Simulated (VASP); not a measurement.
# MgGa15N15 (a cell with a defect) in VASP: further runs

MgGa15N15 (a cell with a defect) is run at these levels: PBE; tasks: single point.

All numbers are computed with VASP 6.6.1; they aren't measurements. Logs are shortened: lines on timing, memory, paths and dates and some standing lists are left out, and cuts for length are marked.

## 1. The cell of the first run

The cell holds a defect, 31 atoms: a = 6.437 Å, b = 6.437 Å, c = 10.487 Å, α = 90.00°, β = 90.00°, γ = 120.00°.

## 2. Single point, PBE

File INCAR:

```
PREC     = Accurate       # precision mode
ENCUT    = 520            # plane-wave cutoff, eV
EDIFF    = 1E-6           # SCF threshold, eV
ISMEAR   = 0              # smearing method
SIGMA    = 0.01           # smearing width, eV
LREAL    = Auto         
LASPH    = True           # aspherical terms in the spheres
NELM     = 60             # most SCF steps
ALGO     = Normal         # electronic algorithm
ISIF     = 2              # what is computed and relaxed
LWAVE    = False          # write WAVECAR
LCHARG   = False          # write CHGCAR
GGA      = PE             # functional
NBANDS   = 157            # bands
```

File KPOINTS:

```
Automatic mesh
0
Gamma
  1 1 1
  0.25 0.25 0.25
```

File POSCAR:

```
MgGa15N15
1.0
    6.4372426888      0.0000000007      0.0000000000
   -3.2186213488      5.5748157007      0.0000000000
    0.0000000000      0.0000000000     10.4870679900
Ga N Mg
15 15 1
Direct
    0.3284631900      0.1612414871      0.2530592835
    0.1595856643      0.3299285279      0.4979153490
    0.3357865002      0.1672488696      0.7510663678
    0.1645542699      0.3339500943      0.9995921907
    0.3357764313      0.6652662246      0.2490787275
    0.1664113647      0.8379543040      0.4970174629
    0.3352319215      0.6663933257      0.7475728447
    0.1645020660      0.8339039120      0.9998728358
    0.8331535810      0.1616939463      0.2502785538
    0.8301234947      0.1664008746      0.7494924257
    0.6631061259      0.3337541315      1.0006764682
    0.8335556037      0.6669631611      0.2522338109
    0.6753599307      0.8358145602      0.4993744079
    0.8321999424      0.6630789633      0.7493043398
    0.6646899428      0.8338370397      0.9988980260
    0.1671116721      0.3320059046      0.1891458147
    0.3303049220      0.1665711893      0.9403134135
    0.1658457240      0.3308330016      0.6871367950
    0.3393824706      0.6676180845      0.4380576217
    0.1659907644      0.8303390496      0.1895581993
    0.3310481397      0.6668042457      0.9375486474
    0.1685735053      0.8357486377      0.6870494502
    0.8368638562      0.1613871068      0.4354374109
    0.6629006919      0.3297924394      0.1932765246
    0.8316287827      0.1678669093      0.9398372060
    0.6641746117      0.3320832651      0.6925143550
    0.8430519298      0.6782405501      0.4364337741
    0.6660015272      0.8309002550      0.1867130388
    0.8320754023      0.6668910868      0.9396917931
    0.6682342849      0.8333141960      0.6888667403
    0.6669034245      0.3354557588      0.4980731232
```

Potentials or basis: VASP PAW PBE potentials, release 64 (Ga_d, N, Mg).

On the command line:

```bash
$ cat potpaw_PBE.64/Ga_d/POTCAR potpaw_PBE.64/N/POTCAR potpaw_PBE.64/Mg/POTCAR > POTCAR
$ mpirun -np 1 vasp_std > vasp.out
```

OUTCAR:

```text
PREC = Accurate
   ENCUT = 520
   EDIFF = 1E-6
   ISMEAR = 0
   LREAL = Auto
   LASPH = True
   NELM = 60
   ISIF = 2
   GGA = PE

 ion  position               nearest neighbor table
   1  0.328  0.161  0.253-  20 1.96  24 1.97  16 1.97  31 3.19
   2  0.160  0.330  0.498-  23 1.92  18 1.98  19 1.99  31 3.19  31 3.25
   3  0.336  0.167  0.751-  26 1.93  22 1.97  18 1.98  17 1.98  31 3.23
   4  0.165  0.334  1.000-  17 1.96  25 1.96  21 1.97  16 1.99
   5  0.336  0.665  0.249-  28 1.95  16 1.96  20 1.97  19 1.98
   6  0.166  0.838  0.497-  27 1.91  22 1.99  19 2.01  31 3.21  31 3.23
   7  0.335  0.666  0.748-  30 1.96  18 1.98  22 1.98  21 1.99
   8  0.165  0.834  1.000-  17 1.96  29 1.96  21 1.97  20 1.99
   9  0.833  0.162  0.250-  23 1.94  28 1.96  16 1.97  24 1.98  31 3.22
  10  0.830  0.166  0.749-  26 1.94  30 1.96  18 1.98  25 2.00  31 3.22
  11  0.663  0.334  0.001-  17 1.96  29 1.96  25 1.97  24 2.02
  12  0.834  0.667  0.252-  27 1.93  20 1.97  28 1.97  24 1.98  31 3.17
  13  0.675  0.836  0.499-  27 1.93  23 1.93  19 1.98  30 1.99  31 3.19  31 3.24
  14  0.832  0.663  0.749-  26 1.94  30 1.97  22 1.99  29 2.00  31 3.21
  15  0.665  0.834  0.999-  25 1.96  29 1.96  21 1.97  28 1.97
  16  0.167  0.332  0.189-   5 1.96   9 1.97   1 1.97   4 1.99
  17  0.330  0.167  0.940-   8 1.96   4 1.96  11 1.96   3 1.98
  18  0.166  0.331  0.687-   7 1.98   3 1.98  10 1.98   2 1.98
  19  0.339  0.668  0.438-  13 1.98   5 1.98   2 1.99   6 2.01
  20  0.166  0.830  0.190-   1 1.96  12 1.97   5 1.97   8 1.99
[... 8 lines left out ...]
  29  0.832  0.667  0.940-   8 1.96  11 1.96  15 1.96  14 2.00
  30  0.668  0.833  0.689-   7 1.96  10 1.96  14 1.97  13 1.99
  31  0.667  0.335  0.498-  27 2.02  23 2.03  26 2.04  12 3.17   1 3.19   2 3.19  13 3.19  14 3.21
                             6 3.21   9 3.22  10 3.22   6 3.23   3 3.23  13 3.24   2 3.25

  LATTYP: Found a hexagonal cell.
 ALAT       =     6.4372426888
 C/A-ratio  =     1.6291242224

  Lattice vectors:

 A1 = (   6.4372426888,   0.0000000007,   0.0000000000)
 A2 = (  -3.2186213488,   5.5748157007,   0.0000000000)
 A3 = (   0.0000000000,   0.0000000000,  10.4870679900)

Analysis of symmetry for initial positions (statically):
=====================================================================
 Subroutine PRICEL returns:
 Original cell was already a primitive cell.

 Routine SETGRP: Setting up the symmetry group for a
 hexagonal supercell.

 Subroutine GETGRP returns: Found  1 space group operations
 (whereof  1 operations were pure point group operations)
 out of a pool of 24 trial point group operations.

The static configuration has the point symmetry C_1 .

Analysis of symmetry for dynamics (positions and initial velocities):
=====================================================================
 Subroutine PRICEL returns:
 Original cell was already a primitive cell.

 Routine SETGRP: Setting up the symmetry group for a
[... 158 lines left out ...]
   EMIN   =  10.00;   EMAX   =-10.00  energy-range for DOS
   EFERMI =   0.00;   METHOD = LEGACY
   ISMEAR =     0;   SIGMA  =   0.01  broadening in eV -4-tet -1-fermi 0-gaus
   EFERMI_NEDOS =   21; number of points for ismear=-14 and -15
   IALGO  =     38    algorithm
   IMIX   =      4    mixing-type and parameters
     AMIX     =   0.40;   BMIX     =  1.00
     AMIX_MAG =   1.60;   BMIX_MAG =  1.00
  volume/ion in A,a.u.               =      12.14        81.93
  Fermi-wavevector in a.u.,A,eV,Ry     =   1.469162  2.776313 29.367312  2.158437
  Thomas-Fermi vector in A             =   2.584572
   LORBIT       =      0    0 simple, 1 ext, 2 COOP (PROOUT), +10 PAW based schemes
   GGA     = PE    functional components
   LHFCALC =     F    Hartree Fock is set to
   AEXX    =    0.0000 exact exchange contribution
   IVDW    =     0    specifies the selected vdW correction
   LEPSILON=     F    determine dielectric tensor
   LRPA    =     F    only Hartree local field effects (RPA)
 non-spin polarized calculation
 Gauss-broadening in eV      SIGMA  =   0.01
  energy-cutoff  :      520.00
  volume of cell :      376.34
 maximum number of plane-waves:     10144
   NGX = 23   NGY = 23   NGZ = 39

 number of electron     271.9999965 magnetization

 Free energy of the ion-electron system (eV)
  ---------------------------------------------------
  ext. energy  EPLUGINS =         0.00000000
  ---------------------------------------------------
  free energy    TOTEN  =      -186.08320565 eV

  energy without entropy =     -186.08320565  energy(sigma->0) =     -186.08320565

 E-fermi :   4.9245     XC(G=0): -11.3320

 val. band max:        4.8780514248   @ k =  -0.2500   0.5000   0.2500
 cond. band min:       6.9007321174   @ k =   0.2500   0.5000   0.2500
 fundamental gap:      2.0226806925
 Fermi energy:         4.9245236170

 k-point     1 :       0.2500    0.2500    0.2500
  band No.  band energies     occupation
      1     -10.6007      2.00000
      2     -10.3984      2.00000
      3     -10.3555      2.00000
      4     -10.3201      2.00000
      5     -10.2376      2.00000
      6     -10.2048      2.00000
[... 895 lines left out ...]
    147      10.5623      0.00000
    148      10.6853      0.00000
 [bands above 148 left out]

------------------------ aborting loop because EDIFF is reached ----------------------------------------

  FORCE on cell =-STRESS in cart. coord.  units (eV):
  Direction    XX          YY          ZZ          XY          YZ          ZX
  --------------------------------------------------------------------------------------
  -------------------------------------------------------------------------------------
  Total       -2.1917761     -1.9778618      0.5054541      0.2588195      0.3915256      0.1150376
  in kB       -9.3308730     -8.4201931      2.1518293      1.1018518      1.6668105      0.4897404
  external PRESSURE =      -5.1997456 kB  Pullay stress =       0.0000000 kB

 VOLUME and BASIS-vectors are now :
 -----------------------------------------------------------------------------
  energy-cutoff  :      520.00
  volume of cell :      376.34
      direct lattice vectors                 reciprocal lattice vectors
     6.437242689  0.000000001  0.000000000     0.155346015  0.089689064  0.000000000
    -3.218621349  5.574815701  0.000000000    -0.000000000  0.179378127  0.000000000
     0.000000000  0.000000000 10.487067990     0.000000000  0.000000000  0.095355537

 POSITION                                       TOTAL-FORCE (eV/Angst)
 -----------------------------------------------------------------------------------
      1.59542      0.89889      2.65385        -0.045581      0.034866      0.057057
     -0.03462      1.83929      5.22167        -0.001217      0.033769      0.011672
      1.62323      0.93238      7.87648        -0.028441      0.046468      0.000442
     -0.01558      1.86171     10.48279         0.051197     -0.040857     -0.007067
      0.02023      3.70874      2.61211        -0.048541      0.033700      0.085636
     -1.62583      4.67144      5.21226         0.161927     -0.014446      0.007094
[... 23 lines left out ...]
      1.61946      4.64557      7.22419         0.024744     -0.021256      0.013279
      3.21331      1.87010      5.22333         0.009075     -0.139564      0.046491
 -----------------------------------------------------------------------------------
    total drift:                               -0.000050      0.005307      0.003713

  FREE ENERGIE OF THE ION-ELECTRON SYSTEM (eV)
  ---------------------------------------------------
  free  energy   TOTEN  =      -186.0832056511 eV

  energy  without entropy=     -186.0832056511  energy(sigma->0) =     -186.08320565
```

OSZICAR:

```text
N       E                     dE             d eps       ncg     rms          rms(c)
DAV:   1     0.464070390776E+04    0.46407E+04   -0.10499E+05  1980   0.315E+03
DAV:   2     0.106444328682E+04   -0.35763E+04   -0.34066E+04  1884   0.931E+02
DAV:   3    -0.457862206255E+02   -0.11102E+04   -0.10499E+04  2289   0.317E+02
[... 10 lines left out ...]
DAV:  14    -0.186083157796E+03   -0.18906E-03   -0.17973E-03  2528   0.358E-01    0.590E-02
DAV:  15    -0.186083197817E+03   -0.40021E-04   -0.62268E-04  2264   0.230E-01    0.439E-02
DAV:  16    -0.186083197120E+03    0.69719E-06   -0.21866E-04  2600   0.173E-01    0.170E-02
DAV:  17    -0.186083204386E+03   -0.72659E-05   -0.12380E-04  2272   0.615E-02    0.112E-02
DAV:  18    -0.186083205301E+03   -0.91454E-06   -0.28974E-05  2712   0.491E-02    0.583E-03
DAV:  19    -0.186083205651E+03   -0.35047E-06   -0.85714E-06  1800   0.280E-02
   1 F= -.18608321E+03 E0= -.18608321E+03  d E =-.756015E-12
```

It took 21 min on 1 thread of AMD EPYC 7R43 (Zen 3), shared host; peak memory 0.52 GiB.

Results:

```
Free energy            : -186.0832 eV
Pressure               : -0.5 GPa
Largest force          : 0.163 eV/Å
Band gap on the k mesh : 2.02 eV
```

Forces on the atoms (eV/Å):
```
Ga  -0.046  0.035  0.057
Ga  -0.001  0.034  0.012
Ga  -0.028  0.046  0.000
Ga   0.051 -0.041 -0.007
Ga  -0.049  0.034  0.086
Ga   0.162 -0.014  0.007
Ga  -0.048  0.044 -0.014
Ga   0.050 -0.025 -0.004
Ga  -0.064  0.054  0.065
Ga  -0.067  0.025  0.002
Ga   0.061 -0.041  0.040
Ga  -0.059 -0.005 -0.146
Ga  -0.157  0.037  0.005
Ga  -0.053  0.018  0.000
Ga   0.068 -0.022  0.000
N   -0.022 -0.047  0.059
N   -0.011 -0.017 -0.023
N    0.087  0.028 -0.014
N   -0.099  0.030  0.022
N    0.031  0.008 -0.014
N   -0.015 -0.007 -0.016
N    0.013 -0.037 -0.038
N    0.135  0.027 -0.026
N    0.045  0.055 -0.083
N    0.012 -0.010  0.014
N    0.004 -0.019  0.018
N   -0.065 -0.032 -0.068
N    0.022 -0.014  0.011
N    0.009  0.016 -0.007
N    0.025 -0.021  0.013
Mg   0.009 -0.140  0.046
```

Caveat: the k points lie up to 1.13 Å⁻¹ apart.

[end of part 1 of 3]
